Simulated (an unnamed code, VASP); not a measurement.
# GeSe in two plane-wave programs, part 2 of 2

Aim: how closely do two programs agree when they are given the same cell, functional and k mesh? Of the first pair: The structure shown is the start of the unnamed-code relaxation below; VASP solves that cell, so the two are compared at the walk's first step.

VASP 6.6.1 and the unnamed code.

So far. Step 3 (VASP: single point, PBE with D3(BJ), start cell, pair 1): The run ends at a pressure of 2.88 GPa, with forces up to 0.11 eV/Å.

**6. VASP: single point, PBE with D3(BJ), cell relaxed in part, pair 2**

Level of this step: PBE with D3(BJ); plane waves and PAW (Ge_d, Se) (VASP).

The same cell, functional, mesh and smearing now go to VASP, with its own data sets.

File INCAR:

```
SYSTEM = GeSe
PREC = Accurate
ENCUT = 500
EDIFF = 1E-06
NELM = 120
ISMEAR = 0
SIGMA = 0.02
LREAL = .FALSE.
ALGO = Normal
GGA = PE
IVDW = 12
NBANDS = 49
LORBIT = 11
LWAVE = .FALSE.
LCHARG = .FALSE.
ISIF = 2
LASPH = .TRUE.
GGA_COMPAT = .FALSE.
EFERMI = MIDGAP
KPAR = 2
```

File POSCAR:

```
GeSe
1.0
   10.7919377670      0.0000000000      0.0000000000
    0.0000000000      3.8566420402      0.0000000000
    0.0000000000      0.0000000000      4.3408399571
Ge Se
4 4
Direct
    0.1219078568      0.7500000000      0.8923877547
    0.6219078568      0.7500000000      0.6076122453
    0.3780921432      0.2500000000      0.3923877547
    0.8780921432      0.2500000000      0.1076122453
    0.8561688235      0.7500000000      0.5018442592
    0.3561688235      0.7500000000      0.9981557408
    0.6438311765      0.2500000000      0.0018442592
    0.1438311765      0.2500000000      0.4981557408
```

File KPOINTS:

```
Automatic mesh
0
Gamma
4 8 8
0 0 0
```

PAW data sets: Ge_d and Se (PBE family, release 64).

Started as:

```
$ mpirun -np 2 vasp_std
```

Numbers of over 12 decimals in the logs are rounded to 6 here.

The program printed:

```text
[... set-up lines as in an earlier step ...]
 entering main loop
       N       E                     dE             d eps       ncg     rms          rms(c)
DAV:   1     0.904734476532E+03    0.90473E+03   -0.35538E+04  9248   0.343E+03
DAV:   2     0.144319323848E+03   -0.76042E+03   -0.72982E+03  7350   0.952E+02
DAV:   3    -0.204218532083E+02   -0.16474E+03   -0.15699E+03  8487   0.225E+02
DAV:   4    -0.337096663106E+02   -0.13288E+02   -0.13032E+02  8849   0.701E+01
[...]
DAV:  11    -0.337765617499E+02   -0.28354E-04   -0.53162E-05  9753   0.518E-02    0.112E-02
DAV:  12    -0.337765574966E+02    0.42533E-05   -0.11801E-05  8090   0.195E-02    0.330E-03
DAV:  13    -0.337765577222E+02   -0.22560E-06   -0.22426E-06  6140   0.854E-03
   1 F= -.36648882E+02 E0= -.36648882E+02  d E =-.537327-102
```

Hardware: 2 MPI ranks of Intel Xeon 6975P-C (Granite Rapids), shared host.

From OUTCAR (step 6):

```text
 Edisp (eV)   -2.87232

  Total       3.08032     3.07752     3.07365     0.00000    -0.00000     0.00000
  in kB      27.31643    27.29157    27.25729     0.00000    -0.00000     0.00000
  external pressure =       27.29 kB  Pullay stress =        0.00 kB

 POSITION                                       TOTAL-FORCE (eV/Angst)
 -----------------------------------------------------------------------------------
      1.31562      2.89248      3.87371        -0.014751      0.000000      0.012913
      6.71159      2.89248      2.63755        -0.014751     -0.000000     -0.012913
      4.08035      0.96416      1.70329         0.014751     -0.000000      0.012913
      9.47632      0.96416      0.46713         0.014751     -0.000000     -0.012913
      9.23972      2.89248      2.17843         0.009098     -0.000000      0.011220
      3.84375      2.89248      4.33283         0.009098     -0.000000     -0.011220
      6.94819      0.96416      0.00801        -0.009098     -0.000000      0.011220
      1.55222      0.96416      2.16241        -0.009098     -0.000000     -0.011220
 -----------------------------------------------------------------------------------
    total drift:                                0.000000      0.000000     -0.000000

  FREE ENERGIE OF THE ION-ELECTRON SYSTEM (eV)
  ---------------------------------------------------
  free  energy   TOTEN  =       -36.6488819173 eV

  energy  without entropy=      -36.6488819173  energy(sigma->0) =      -36.64888192

[... 1 part as in an earlier step ...]

[... 2 further parts left out ...]
[key lines of the parts left out:]
E-fermi :   4.8836
```

The run ends at a pressure of 2.73 GPa, with forces up to 0.020 eV/Å.

**7. Side by side**

What differs besides the data sets and the points named for the pairs above, as far as they apply: the data sets hold 120 valence electrons in the unnamed code (on its PAW soft_1 files) and 80 in VASP; the cutoff is 420 eV in the unnamed code and 500 eV in VASP; the unnamed code's pressure holds a Pulay correction, VASP's none. Total energies have different zeros and are not compared.

The two programs side by side:

```csv
quantity,unnamed code,VASP,difference
pressure (GPa),2.70,2.73,-0.03
gap on the k mesh (eV),0.610,0.602,+0.007
```

The largest component of a force difference here is 14 meV/Å. A gap on the mesh is an upper bound, since the band edges may lie between its points.

**8. The unnamed code: relaxation, PBE with D3(BJ)**

The two programs are compared at the cell with which this relaxation starts, whose forces are those of its first step. The cell compared in this pair holds 184.43 Å³, against 180.67 Å³ for the pair before.

The structure compared here is the start of the unnamed-code relaxation; VASP solves that cell, so the two are compared at the walk's first step.

File input.yaml:

```yaml
crystal:
  lattice:
    - [10.8841879546, 0.0, 0.0]
    - [0.0, 3.8506968728, 0.0]
    - [0.0, 0.0, 4.4004998951]
  atoms:
    - { symbol: Ge, position: [0.1231603092, 0.75, 0.8858676832] }
    - { symbol: Ge, position: [0.6231603092, 0.75, 0.6141323168] }
    - { symbol: Ge, position: [0.3768396908, 0.25, 0.3858676832] }
    - { symbol: Ge, position: [0.8768396908, 0.25, 0.1141323168] }
    - { symbol: Se, position: [0.8546239614, 0.75, 0.5020211575] }
    - { symbol: Se, position: [0.3546239614, 0.75, -0.0020211575] }
    - { symbol: Se, position: [0.6453760386, 0.25, 1.0020211575] }
    - { symbol: Se, position: [0.1453760386, 0.25, 0.4979788425] }
kpoints:
  mp_grid: { grid: [4, 8, 8] }
hamiltonian:
  xc: pbe
  dispersion: d3bj
  pseudopotentials: { kind: paw, paw: { folder: soft_1 } }
scf:
  occupations: { method: gaussian, width: 0.02 }
output:
  forces: true
  stress: true
  eigenvalues: true
relax:
  adjacent_minimum: "off"
  f_tol: 0.001
  max_steps: 60
  cell: { stress_tol: 0.01, fix: [volume] }
```

Started as:

```
$ dft run input.yaml --threads 4 --pin off --max-ram 16384MiB --backend cpu --events-out ev --progress --plain --runs-dir out
```

The program printed:

```text
[...]
Crystal: 8 atoms, lattice volume = 184.432 Å³
Basis set: ecut = 420 eV, 3643 PW (Γ), exchange–correlation on 150×54×60 points (8 copies of the dense FFT grid, shifted against one another)
Bands: 72, of which v1, the nominal top of the filled ones, is band 60 counted from 1 (59 counted from 0)
Symmetry: 8 space group operations
[...]
k-points: 75 of 256
[...]
atoms:
    - { symbol: Ge, position: [0.122459, 0.750000, 0.889151] }
    - { symbol: Ge, position: [0.622459, 0.750000, 0.610849] }
    - { symbol: Ge, position: [0.377541, 0.250000, 0.389151] }
    - { symbol: Ge, position: [0.877541, 0.250000, 0.110849] }
    - { symbol: Se, position: [0.855448, 0.750000, 0.501990] }
    - { symbol: Se, position: [0.355448, 0.750000, -0.00198955] }
    - { symbol: Se, position: [0.644552, 0.250000, 1.001990] }
    - { symbol: Se, position: [0.144552, 0.250000, 0.498010] }
[key lines of the parts left out:]
SCF converged after 7 iterations
Free energy (F): -39060.959872 eV
Fermi energy:    8.704273 eV
P = ⅓ Tr σ = 1.4300 GPa (14.300 kbar)
```

It took 1.9 min on 4 threads of Arm Neoverse V2, shared host; peak memory 1.1 GiB.

**9. VASP: single point, PBE with D3(BJ), start cell, pair 3**

The same cell, functional, mesh and smearing now go to VASP, with its own data sets.

INCAR: that of step 6 with these lines changed.

```diff
@@ -2,3 +2,3 @@
 PREC = Accurate
-ENCUT = 500
+ENCUT = 410
 EDIFF = 1E-06
```

File POSCAR:

```
GeSe
1.0
   10.8841880000      0.0000000000      0.0000000000
    0.0000000000      3.8506970000      0.0000000000
    0.0000000000      0.0000000000      4.4005000000
Ge Se
4 4
Direct
    0.1231603129      0.7500000649      0.8858677423
    0.6231603129      0.7500000649      0.6141322577
    0.3768396871      0.2499999351      0.3858677423
    0.8768396871      0.2499999351      0.1141322577
    0.8546239738      0.7500000649      0.5020211340
    0.3546239738      0.7500000649      0.9979788660
    0.6453760262      0.2499999351      0.0020211340
    0.1453760262      0.2499999351      0.4979788660
```

KPOINTS is that of step 6.

Started as:

```
$ mpirun -np 2 vasp_std
```

The program printed:

```text
[... set-up lines as in an earlier step ...]
 entering main loop
       N       E                     dE             d eps       ncg     rms          rms(c)
DAV:   1     0.829858137708E+03    0.82986E+03   -0.32076E+04  9231   0.308E+03
DAV:   2     0.127196990477E+03   -0.70266E+03   -0.67388E+03  7358   0.850E+02
DAV:   3    -0.224272254971E+02   -0.14962E+03   -0.14331E+03  8567   0.209E+02
DAV:   4    -0.338051907447E+02   -0.11378E+02   -0.11208E+02  8746   0.647E+01
[...]
DAV:  11    -0.338134448335E+02   -0.30913E-04   -0.54048E-05  9863   0.552E-02    0.108E-02
DAV:  12    -0.338134413999E+02    0.34336E-05   -0.10328E-05  8014   0.187E-02    0.328E-03
DAV:  13    -0.338134416459E+02   -0.24598E-06   -0.20979E-06  5984   0.761E-03
   1 F= -.36691708E+02 E0= -.36691708E+02  d E =-.712600-144
```

Hardware: 2 MPI ranks of Intel Xeon 6975P-C (Granite Rapids), shared host.

OUTCAR, selected parts (step 9):

```text
 Edisp (eV)   -2.87827

  Total       1.86994     1.93281     1.85971     0.00000    -0.00000     0.00000
  in kB      16.24432    16.79049    16.15542     0.00000    -0.00000     0.00000
  external pressure =       16.40 kB  Pullay stress =        0.00 kB

 POSITION                                       TOTAL-FORCE (eV/Angst)
 -----------------------------------------------------------------------------------
      1.34050      2.88802      3.89826        -0.096256      0.000000      0.075580
      6.78259      2.88802      2.70249        -0.096256      0.000000     -0.075580
      4.10159      0.96267      1.69801         0.096256     -0.000000      0.075580
      9.54369      0.96267      0.50224         0.096256     -0.000000     -0.075580
      9.30189      2.88802      2.20914         0.072896      0.000000      0.064273
      3.85979      2.88802      4.39161         0.072896      0.000000     -0.064273
      7.02439      0.96267      0.00889        -0.072896     -0.000000      0.064273
      1.58230      0.96267      2.19136        -0.072896     -0.000000     -0.064273
 -----------------------------------------------------------------------------------
    total drift:                               -0.000381      0.000908      0.000000

  FREE ENERGIE OF THE ION-ELECTRON SYSTEM (eV)
  ---------------------------------------------------
  free  energy   TOTEN  =       -36.6917078834 eV

  energy  without entropy=      -36.6917078834  energy(sigma->0) =      -36.69170788

[... 1 part as in an earlier step ...]

[... 2 further parts left out ...]
[key lines of the parts left out:]
E-fermi :   4.6892
```

The run ends at a pressure of 1.64 GPa, with forces up to 0.12 eV/Å.

**10. Comparison**

What differs besides the data sets and the points named for the pairs above, as far as they apply: the data sets hold 120 valence electrons in the unnamed code (on its PAW soft_1 files) and 80 in VASP. Total energies have different zeros and are not compared.

Forces (eV/Å; atoms numbered as in POSCAR):

```csv
atom,"unnamed code x, y, z","VASP x, y, z"
Ge1,"-0.082, 0.000, 0.063","-0.096, 0.000, 0.076"
Ge2,"-0.082, 0.000, -0.063","-0.096, 0.000, -0.076"
Ge3,"0.082, 0.000, 0.063","0.096, 0.000, 0.076"
Ge4,"0.082, 0.000, -0.063","0.096, 0.000, -0.076"
Se5,"0.064, 0.000, 0.053","0.073, 0.000, 0.064"
Se6,"0.064, 0.000, -0.053","0.073, 0.000, -0.064"
Se7,"-0.064, 0.000, 0.053","-0.073, 0.000, 0.064"
Se8,"-0.064, 0.000, -0.053","-0.073, 0.000, -0.064"
```

The forces differ by 9.5 meV/Å r.m.s., which is 15.0 % of the r.m.s. force of 0.064 eV/Å (both taken over all components).

**11. Summary of results**

```json
{
 "r.m.s. force difference (single point, PBE with D3(BJ), start cell, pair 1)": "9.6 meV/Å",
 "difference in gap on the k mesh (single point, PBE with D3(BJ), cell relaxed in part, pair 2)": "0.0074 eV",
 "r.m.s. force difference (single point, PBE with D3(BJ), cell relaxed in part, pair 2)": "9.5 meV/Å",
 "r.m.s. force difference (single point, PBE with D3(BJ), start cell, pair 3)": "9.5 meV/Å"
}
```

In words: The r.m.s. force difference is 9.6 meV/Å (single point, PBE with D3(BJ), start cell, pair 1), within the 12 meV/Å picked in this series as the mark of a large difference. The data sets hold unlike numbers of valence electrons (120 in the unnamed code and 80 in VASP), so part of the differences may come from the potentials. 1 further pair of this series is not shown here. How closely two codes agree says nothing of how well the functional describes the real material.

[Lines on the potential files, build, host, timing and source positions are cut from VASP's logs without a mark.]

[Logs are printed without paths, hosts, clocks, repeated set-up lines and the standing remarks that a program may print on its own settings, such as how far it seeks lower states.]

[Hosts, paths, dates, database ids (printed as entryN), source tags and the programs' standing remarks are cut or masked in the printed files.]

[VASP runs that did not converge can be left out without a line of their own.]
